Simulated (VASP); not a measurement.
# TaAs: convergence, self-consistent run

TaAs, slab, 8 atoms in the cell. PBE; PAW potentials Ta_pv, As (PBE set). VASP 6.6.1. The cell is changed on purpose: last atom moved by 0.04 Å along z.

Wanted: energy within 2 meV/atom; forces within 0.01 eV/Å.

What the run is for: forces; Accuracy asked: standard.

POSCAR:
```
TaAs
1.0
    3.4436267244      0.0000000000      0.0000000000
    0.0000000000      3.4436267244      0.0000000000
    0.0000000000      0.0000000000     24.7720569659
Ta As
4 4
Direct
    0.5000000000      0.5000000000      0.3027604900
    0.0000000000      0.5000000000      0.4211992100
    0.0000000000      0.0000000000      0.5396379300
    0.5000000000      0.0000000000      0.6580766500
    0.0000000000      0.0000000000      0.3419233500
    0.5000000000      0.0000000000      0.4603620700
    0.5000000000      0.5000000000      0.5788007900
    0.0000000000      0.5000000000      0.6988542400
```

The series start from Plane-wave cutoff (eV): 290; Smearing width (eV): 0.03; k-point mesh: 9 × 9 × 1; Electronic threshold (eV): 1e-6; Aspherical gradient terms in the spheres (LASPH): yes; Electronic algorithm: ALGO=Normal. Each series keeps the choices made before it, and each single choice may use up half of a tolerance.

## Plane-wave cutoff (eV)

| Plane-wave cutoff (eV) | Energy less reference (meV/atom) | Forces, largest deviation (eV/Å) | SCF iterations | Time (s) |
|---|---|---|---|---|
| 220 | 5.8 | 0.009 | 36 | 60 |
| 260 | 4.4 | 0.003 | 37 | 88 |
| 290 | 3.3 | 0.003 | 36 | 95 |
| 340 | 1.3 | 0.003 | 34 | 99 |
| 400 | 0.3 | 0.000 | 35 | 126 |
| 500 | 0.1 | 0.000 | 35 | 216 |
| 550 (reference) | 0.0 | 0.000 | 35 | 208 |

Chosen: 400, the loosest value from which every tighter one stays within half of the tolerance.

## Smearing width (eV)

| Smearing width (eV) | Energy less reference (meV/atom) | Forces, largest deviation (eV/Å) | SCF iterations | Time (s) |
|---|---|---|---|---|
| 0.15 | -1.5 | 0.086 | 34 | 112 |
| 0.1 | -0.8 | 0.061 | 35 | 101 |
| 0.07 | -0.4 | 0.040 | 35 | 119 |
| 0.05 | -0.2 | 0.023 | 34 | 103 |
| 0.03 | -0.1 | 0.006 | 35 | 126 |
| 0.02 (reference) | 0.0 | 0.000 | 35 | 133 |

Chosen: 0.02; the next looser run is off by more than half of the tolerance, so convergence isn't shown beyond this value.

These runs use the 9 × 9 × 1 mesh.

## k-point mesh

| k-point mesh | Energy less reference (meV/atom) | Forces, largest deviation (eV/Å) | SCF iterations | Time (s) |
|---|---|---|---|---|
| 4 × 4 × 1 | 27.4 | 0.157 | 36 | 62 |
| 5 × 5 × 1 | 5.4 | 0.177 | 35 | 62 |
| 6 × 6 × 1 | 3.5 | 0.115 | 36 | 90 |
| 7 × 7 × 1 | -3.1 | 0.124 | 35 | 89 |
| 9 × 9 × 1 | 0.5 | 0.076 | 35 | 133 |
| 11 × 11 × 1 | -0.2 | 0.041 | 36 | 160 |
| 13 × 13 × 1 | -0.5 | 0.022 | 35 | 208 |
| 15 × 15 × 1 (reference) | 0.0 | 0.000 | 36 | 263 |

Chosen: 15 × 15 × 1; the next looser run is off by more than half of the tolerance, so convergence isn't shown beyond this value.

## Electronic threshold (eV)

| Electronic threshold (eV) | Energy less reference (meV/atom) | Forces, largest deviation (eV/Å) | SCF iterations | Time (s) |
|---|---|---|---|---|
| 0.001 | -0.1 | 0.035 | 20 | 152 |
| 0.0001 | 0.0 | 0.009 | 23 | 165 |
| 1e-5 | 0.0 | 0.007 | 25 | 173 |
| 1e-6 | 0.0 | 0.000 | 36 | 263 |
| 1e-7 | 0.0 | 0.000 | 39 | 288 |
| 1e-8 (reference) | 0.0 | 0.000 | 40 | 284 |

Chosen: 1e-6.

## Aspherical gradient terms in the spheres (LASPH)

| Aspherical gradient terms in the spheres (LASPH) | Energy less reference (meV/atom) | Forces, largest deviation (eV/Å) | SCF iterations | Time (s) |
|---|---|---|---|---|
| yes | 0.0 | 0.000 | 36 | 263 |
| no | 0.3 | 0.001 | 36 | 213 |

Chosen: yes; no other choice that stays within half of the tolerance saves 30 % of the time.

## Electronic algorithm

| Electronic algorithm | Energy less reference (meV/atom) | Forces, largest deviation (eV/Å) | SCF iterations | Time (s) |
|---|---|---|---|---|
| ALGO=Normal | 0.0 | 0.000 | 36 | 263 |
| ALGO=Fast | 0.0 | 0.000 | 33 | 213 |
| ALGO=VeryFast | 0.0 | 0.000 | 34 | 220 |
| ALGO=All ISEARCH=1 | 0.0 | 0.006 | 77 | 482 |
| ALGO=All ISEARCH=0 | 0.0 | 0.005 | 61 | 367 |
| ALGO=Damped TIME=0.4 | no result | no result | 120 | 490 |
| ALGO=Damped TIME=0.1 | no result | no result | 120 | 480 |

Chosen: ALGO=Normal.

All of these runs have EDIFF = 1e-6, as chosen above.

## All choices together

| Input | Energy less reference (meV/atom) | Forces, largest deviation (eV/Å) | Time (s) |
|---|---|---|---|
| the program's defaults (naive) | 33.9 | 0.186 | 8.3 |
| chosen settings | 0.3 | 0.000 | 263 |
| reference settings throughout | 0.0 | 0.000 | 552 |

The chosen settings stay within the tolerance of the reference run, but the reference itself isn't shown to be converged in: Smearing width (eV), k-point mesh.

## The input

INCAR:
```
SYSTEM = TaAs
GGA = PE
LDIPOL = .TRUE.
IDIPOL = 3
DIPOL = 0.5 0.5 0.500
ISMEAR = -1
SIGMA = 0.02
LWAVE = .FALSE.
LCHARG = .FALSE.
ISIF = 0
PREC = Accurate
LASPH = .TRUE.
LREAL = .FALSE.
ALGO = Normal
EDIFF = 1E-6
NELM = 120
GGA_COMPAT = .FALSE.
ENCUT = 400
NELMDL = -8
KPAR = 2
```

KPOINTS:
```
Automatic mesh
0
Gamma
  15 15 1
  0 0 0
```

Commands:
```
cat potpaw_PBE.64/Ta_pv/POTCAR potpaw_PBE.64/As/POTCAR > POTCAR
mpirun -np 2 vasp_std > vasp.out
```

The chosen input took VASP 6.6.1 263 s on 2 cores (Intel Xeon 6975P-C (Granite Rapids)), a shared host.

## An input that fails: cutoff far too low

It runs to its end, but against the unchanged starting input it is off by 143.5 meV/atom in the energy, 0.297 eV/Å in the forces.

Changes against the starting input:
```
- NELM = 120
- ENCUT = 290
+ NELM = 81
+ ENCUT = 120
```
